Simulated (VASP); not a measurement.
# GaMo3 (Pm-3n) in VASP: further runs

Aim: see how the results for GaMo3 move with the level of theory and the settings. Levels: r2SCAN, r2SCAN+U, r2SCAN+D3(BJ). Tasks: single point.

Program: VASP 6.6.1. These are calculated values, not measurements. Logs are shortened: lines on timing, memory, paths and dates and some standing lists are left out, and cuts for length are marked.

### Step 1. The cell of the first run

The structure is cubic, space group Pm-3n (No. 223). The conventional cell has a = 4.946 Å, b = 4.946 Å, c = 4.946 Å, α = 90.00°, β = 90.00°, γ = 90.00°. Ga (site symmetry m-3) has 12 Mo at 2.76 Å within 3.6 Å. Within 3.3 Å of Mo (site symmetry -4m2) lie 10 Mo at 2.47 to 3.03 Å and 4 Ga at 2.76 Å.

### Step 2. Single point, r2SCAN

POSCAR

```
GaMo3
1.0
    4.9460487330      0.0000000000      0.0000000000
    0.0000000000      4.9460487330      0.0000000000
    0.0000000000      0.0000000000      4.9460487330
Ga Mo
2 6
Direct
    0.0000000000      0.0000000000      0.0000000000
    0.5000000000      0.5000000000      0.5000000000
    0.2500000000      0.0000000000      0.5000000000
    0.5000000000      0.7500000000      0.0000000000
    0.7500000000      0.0000000000      0.5000000000
    0.5000000000      0.2500000000      0.0000000000
    0.0000000000      0.5000000000      0.7500000000
    0.0000000000      0.5000000000      0.2500000000
```

INCAR.step1

```
PREC = Accurate
ENCUT = 520
ISMEAR = -1
SIGMA = 0.0126
LREAL = False
LASPH = True
NELM = 100
NBANDS = 65
GGA = PE
ALGO = Normal
EDIFF = 1E-4
LWAVE = True
LCHARG = False
```

INCAR.step2

```
PREC = Accurate
ENCUT = 520
EDIFF = 1E-6
ISMEAR = -1
SIGMA = 0.0126
LREAL = False
LASPH = True
NELM = 100
ALGO = Normal
ISIF = 2
LWAVE = False
LCHARG = False
METAGGA = R2SCAN
LMIXTAU = True
NBANDS = 65
ISTART = 1
```

KPOINTS

```
regular mesh
0
Gamma
  4 4 4
```

Potentials or basis: VASP PAW PBE potentials, release 64 (Ga_d, Mo_sv).

Run with:

```bash
$ cat potpaw_PBE.64/Ga_d/POTCAR potpaw_PBE.64/Mo_sv/POTCAR > POTCAR
$ cp INCAR.step1 INCAR
$ mpirun -np 1 vasp_std > vasp.out
$ cp INCAR.step2 INCAR
$ mpirun -np 1 vasp_std > vasp.out
```

OUTCAR:

```text
PREC = Accurate
   ENCUT = 520
   EDIFF = 1E-6
   ISMEAR = -1
   LREAL = False
   LASPH = True
   NELM = 100
   ISIF = 2
   METAGGA = R2SCAN
   ISTART = 1

 ion  position               nearest neighbor table
   1  0.000  0.000  0.000-   3 2.76   4 2.76   5 2.76   6 2.76   7 2.76   8 2.76   3 2.76   5 2.76
                             7 2.76   8 2.76   4 2.76   6 2.76
   2  0.500  0.500  0.500-   3 2.76   4 2.76   5 2.76   6 2.76   7 2.76   8 2.76   4 2.76   6 2.76
                             3 2.76   5 2.76   7 2.76   8 2.76
   3  0.250  0.000  0.500-   5 2.47   5 2.47   1 2.76   1 2.76   2 2.76   2 2.76   8 3.03   4 3.03
                             4 3.03   6 3.03   6 3.03   7 3.03   8 3.03   7 3.03
   4  0.500  0.750  0.000-   6 2.47   6 2.47   1 2.76   2 2.76   2 2.76   1 2.76   8 3.03   5 3.03
                             3 3.03   5 3.03   3 3.03   7 3.03   7 3.03   8 3.03
   5  0.750  0.000  0.500-   3 2.47   3 2.47   1 2.76   1 2.76   2 2.76   2 2.76   8 3.03   4 3.03
                             4 3.03   6 3.03   6 3.03   7 3.03   8 3.03   7 3.03
   6  0.500  0.250  0.000-   4 2.47   4 2.47   1 2.76   2 2.76   2 2.76   1 2.76   8 3.03   3 3.03
                             3 3.03   5 3.03   5 3.03   7 3.03   7 3.03   8 3.03
   7  0.000  0.500  0.750-   8 2.47   8 2.47   1 2.76   2 2.76   1 2.76   2 2.76   3 3.03   4 3.03
                             5 3.03   3 3.03   5 3.03   6 3.03   4 3.03   6 3.03
   8  0.000  0.500  0.250-   7 2.47   7 2.47   1 2.76   2 2.76   1 2.76   2 2.76   3 3.03   4 3.03
                             5 3.03   3 3.03   5 3.03   6 3.03   4 3.03   6 3.03

  LATTYP: Found a simple cubic cell.
 ALAT       =     4.9460487330

  Lattice vectors:

 A1 = (   4.9460487330,   0.0000000000,   0.0000000000)
 A2 = (   0.0000000000,   4.9460487330,   0.0000000000)
 A3 = (   0.0000000000,   0.0000000000,   4.9460487330)

Analysis of symmetry for initial positions (statically):
=====================================================================
 Subroutine PRICEL returns:
 Original cell was already a primitive cell.

 Routine SETGRP: Setting up the symmetry group for a
 simple cubic supercell.

 Subroutine GETGRP returns: Found 48 space group operations
 (whereof 24 operations were pure point group operations)
 out of a pool of 48 trial point group operations.

The static configuration has the point symmetry T_h .
 The point group associated with its full space group is O_h .

Analysis of symmetry for dynamics (positions and initial velocities):
=====================================================================
 Subroutine PRICEL returns:
 Original cell was already a primitive cell.

 Routine SETGRP: Setting up the symmetry group for a
 simple cubic supercell.

 Subroutine GETGRP returns: Found 48 space group operations
 (whereof 24 operations were pure point group operations)
 out of a pool of 48 trial point group operations.

The dynamic configuration has the point symmetry T_h .
 The point group associated with its full space group is O_h .

 Subroutine INISYM returns: Found 48 space group operations
 (whereof 24 operations are pure point group operations),
 and found     1 'primitive' translations

----------------------------------------------------------------------------------------

                                     Primitive cell

  volume of cell :     120.9972

  direct lattice vectors                    reciprocal lattice vectors
     4.946048733  0.000000000  0.000000000     0.202181591  0.000000000  0.000000000
     0.000000000  4.946048733  0.000000000     0.000000000  0.202181591  0.000000000
     0.000000000  0.000000000  4.946048733     0.000000000  0.000000000  0.202181591

  length of vectors
     4.946048733  4.946048733  4.946048733     0.202181591  0.202181591  0.202181591

  position of ions in fractional coordinates (direct lattice)
     0.000000000  0.000000000  0.000000000
     0.500000000  0.500000000  0.500000000
     0.250000000  0.000000000  0.500000000
     0.500000000  0.750000000  0.000000000
     0.750000000  0.000000000  0.500000000
     0.500000000  0.250000000  0.000000000
     0.000000000  0.500000000  0.750000000
     0.000000000  0.500000000  0.250000000

  ion indices of the primitive-cell ions
   primitive index   ion index
                 1           1
                 2           2
                 3           3
                 4           4
                 5           5
                 6           6
                 7           7
                 8           8

----------------------------------------------------------------------------------------

 KPOINTS: regular mesh

Automatic generation of k-mesh.
 Grid dimensions read from file:
 generate k-points for:    4    4    4

 Generating k-lattice:

  Cartesian coordinates                     Fractional coordinates (reciprocal lattice)
     0.050545398  0.000000000  0.000000000     0.250000000  0.000000000  0.000000000
     0.000000000  0.050545398  0.000000000     0.000000000  0.250000000  0.000000000
     0.000000000  0.000000000  0.050545398     0.000000000  0.000000000  0.250000000

  Length of vectors
     0.050545398  0.050545398  0.050545398

  Shift w.r.t. Gamma in fractional coordinates (k-lattice)
     0.000000000  0.000000000  0.000000000

 Subroutine IBZKPT returns following result:
 ===========================================

 Found     10 irreducible k-points:

 Following reciprocal coordinates:
            Coordinates               Weight
  0.000000  0.000000  0.000000      1.000000
  0.250000  0.000000  0.000000      6.000000
  0.500000  0.000000  0.000000      3.000000
  0.250000  0.250000  0.000000     12.000000
  0.500000  0.250000  0.000000     12.000000
  0.500000  0.500000  0.000000      3.000000
  0.250000  0.250000  0.250000      8.000000
  0.500000  0.250000  0.250000     12.000000
  0.500000  0.500000  0.250000      6.000000
  0.500000  0.500000  0.500000      1.000000
   k-points           NKPTS =     10   k-points in BZ     NKDIM =     10   number of bands    NBANDS=     65
   number of dos      NEDOS =    301   number of ions     NIONS =      8
   total plane-waves  NPLWV =  64000
   dimension x,y,z NGX =    40 NGY =   40 NGZ =   40
   dimension x,y,z NGXF=    80 NGYF=   80 NGZF=   80
   ions per type =               2   6
   NGX,Y,Z   is equivalent  to a cutoff of  13.44, 13.44, 13.44 a.u.
   NGXF,Y,Z  is equivalent  to a cutoff of  26.89, 26.89, 26.89 a.u.
 SYSTEM =  unknown system
   PREC   = accura    normal or accurate (medium, high low for compatibility)
   ISTART =      1    job   : 0-new  1-cont  2-samecut
   ICHARG =      0    charge: 1-file 2-atom 10-const
   ISPIN  =      1    spin polarized calculation?
   LNONCOLLINEAR =      F non collinear calculations
   LSORBIT =      F    spin-orbit coupling
   LASPH  =      T    aspherical Exc in radial PAW
   ENCUT  =  520.0 eV  38.22 Ry    6.18 a.u.   9.20  9.20  9.20*2*pi/ulx,y,z
   NELM   =    100;   NELMIN=  2; NELMDL=  0     # of ELM steps
   EDIFF  = 0.1E-05   stopping-criterion for ELM
   LREAL  =      F    real-space projection
   EDIFFG = 0.1E-04   stopping-criterion for IOM
   NSW    =      0    number of steps for IOM
   IBRION =     -1    ionic relax: 0-MD 1-quasi-New 2-CG
   NFREE  =      0    steps in history (QN), initial steepest desc. (CG)
   ISIF   =      2    stress and relaxation
   ISYM   =      2    0-nonsym 1-usesym 2-fastsym
   POTIM  = 0.5000    time-step for ionic-motion
   TEBEG  =    0.0;   TEEND  =   0.0 temperature during run
   PSTRESS=    0.0 pullay stress
   NELECT =     110.0000    total number of electrons
   NUPDOWN=      -1.0000    fix difference up-down
   EMIN   =  10.00;   EMAX   =-10.00  energy-range for DOS
   EFERMI =   0.00;   METHOD = LEGACY
   ISMEAR =    -1;   SIGMA  =   0.01  broadening in eV -4-tet -1-fermi 0-gaus
   EFERMI_NEDOS =   21; number of points for ismear=-14 and -15
   IALGO  =     38    algorithm
   IMIX   =      4    mixing-type and parameters
     AMIX     =   0.40;   BMIX     =  1.00
     AMIX_MAG =   1.60;   BMIX_MAG =  1.00
  volume/ion in A,a.u.               =      15.12       102.07
  Fermi-wavevector in a.u.,A,eV,Ry     =   1.585918  2.996950 34.220492  2.515135
  Thomas-Fermi vector in A             =   2.685309
   LORBIT       =      0    0 simple, 1 ext, 2 COOP (PROOUT), +10 PAW based schemes
   METAGGA = R2SCAN    functional components
   LHFCALC =     F    Hartree Fock is set to
   AEXX    =    0.0000 exact exchange contribution
   IVDW    =     0    specifies the selected vdW correction
   LEPSILON=     F    determine dielectric tensor
   LRPA    =     F    only Hartree local field effects (RPA)
 non-spin polarized calculation
  energy-cutoff  :      520.00
  volume of cell :      121.00
 maximum number of plane-waves:      3294
 NGX is ok and might be reduce to    40
   NGX = 19   NGY = 19   NGZ = 19

 number of electron     109.9999963 magnetization

 Free energy of the ion-electron system (eV)
  ---------------------------------------------------
  ext. energy  EPLUGINS =         0.00000000
  ---------------------------------------------------
  free energy    TOTEN  =      -180.72385540 eV

  energy without entropy =     -180.72070762  energy(sigma->0) =     -180.72228151

 E-fermi :  11.4746     XC(G=0): -14.5198

 val. band max:       11.4229317006   @ k =   0.5000   0.5000   0.0000
 cond. band min:      11.4796741206   @ k =   0.5000   0.5000   0.0000
 fundamental gap:      0.0567424200
 Fermi energy:        11.4745928563

 k-point     1 :       0.0000    0.0000    0.0000
  band No.  band energies     occupation
      1     -51.5947      2.00000
      2     -51.4838      2.00000
      3     -51.4838      2.00000
      4     -51.1633      2.00000
      5     -51.1633      2.00000
      6     -51.1633      2.00000
[... 57 lines left out ...]
     64      14.5677      0.00000
     65      14.5696      0.00000

 k-point     2 :       0.2500    0.0000    0.0000
  band No.  band energies     occupation
      1     -51.5704      2.00000
      2     -51.4961      2.00000
      3     -51.4466      2.00000
      4     -51.2158      2.00000
      5     -51.1632      2.00000
      6     -51.1632      2.00000
[... 601 lines left out ...]
     64      13.0525      0.00000
     65      14.3262      0.00000

------------------------ aborting loop because EDIFF is reached ----------------------------------------

  FORCE on cell =-STRESS in cart. coord.  units (eV):
  Direction    XX          YY          ZZ          XY          YZ          ZX
  --------------------------------------------------------------------------------------
  -------------------------------------------------------------------------------------
  Total        0.6851609      0.6851609      0.6851609      0.0000000      0.0000000     -0.0000000
  in kB        9.0725210      9.0725210      9.0725210      0.0000000      0.0000000     -0.0000000
  external PRESSURE =       9.0725210 kB  Pullay stress =       0.0000000 kB

 VOLUME and BASIS-vectors are now :
 -----------------------------------------------------------------------------
  energy-cutoff  :      520.00
  volume of cell :      121.00
      direct lattice vectors                 reciprocal lattice vectors
     4.946048733  0.000000000  0.000000000     0.202181591  0.000000000  0.000000000
     0.000000000  4.946048733  0.000000000     0.000000000  0.202181591  0.000000000
     0.000000000  0.000000000  4.946048733     0.000000000  0.000000000  0.202181591

 POSITION                                       TOTAL-FORCE (eV/Angst)
 -----------------------------------------------------------------------------------
      0.00000      0.00000      0.00000         0.000000     -0.000000     -0.000000
      2.47302      2.47302      2.47302         0.000000     -0.000000     -0.000000
      1.23651      0.00000      2.47302         0.000000     -0.000000     -0.000000
      2.47302      3.70954      0.00000        -0.000000     -0.000000      0.000000
      3.70954      0.00000      2.47302        -0.000000      0.000000      0.000000
      2.47302      1.23651      0.00000        -0.000000      0.000000      0.000000
      0.00000      2.47302      3.70954        -0.000000      0.000000     -0.000000
      0.00000      2.47302      1.23651         0.000000      0.000000      0.000000
 -----------------------------------------------------------------------------------
    total drift:                               -0.000000     -0.000000      0.000000

  FREE ENERGIE OF THE ION-ELECTRON SYSTEM (eV)
  ---------------------------------------------------
  free  energy   TOTEN  =      -180.7238553981 eV

  energy  without entropy=     -180.7207076159  energy(sigma->0) =     -180.72228151
```

It took 4.1 min on 1 thread of Intel Xeon Platinum 8488C (Sapphire Rapids), shared host; peak memory 0.28 GiB.

Results:

```
Free energy            : -180.7239 eV
Pressure               : 0.9 GPa
Band gap on the k mesh : zero (bands 55 and 56 overlap by 2.44 eV)
```

Caveat: the PAW data sets were made with another functional, which shifts forces and pressure a little.

(Part 1 of 2 ends here.)

The gap in the log of VASP goes by the Fermi energy; the results here count the filled bands.